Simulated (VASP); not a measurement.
Energy against volume of K2S (antifluorite). These are PBE GGA, VASP's PBE PAW potentials (set 64) (plane waves; VASP) values and carry that method's errors.

```
V (Å³/atom)  E (eV/atom)
-----------  -----------
32.482          -3.13080
33.518          -3.13768
34.555          -3.14026
35.591          -3.13921
36.628          -3.13505
```

Question: Fit a third-order Birch-Murnaghan equation of state.

Answer: 
```yaml
volume_per_atom: 34.75 Å^3/atom
bulk_modulus: 18.3 GPa
pressure_derivative_of_the_bulk_modulus: 4.44
lattice_constant_a: 747.1 pm
```

Measured: a 7.391 Å (computed value off by +1.1 %), as given by Syrotyuk et al., Condensed Matter Physics (2015), arXiv:1510.06546. The calculation is for a static lattice, while the measured a holds thermal and zero-point effects, which are part of the difference.

The compound is K2S in the antifluorite structure. It was relaxed first.
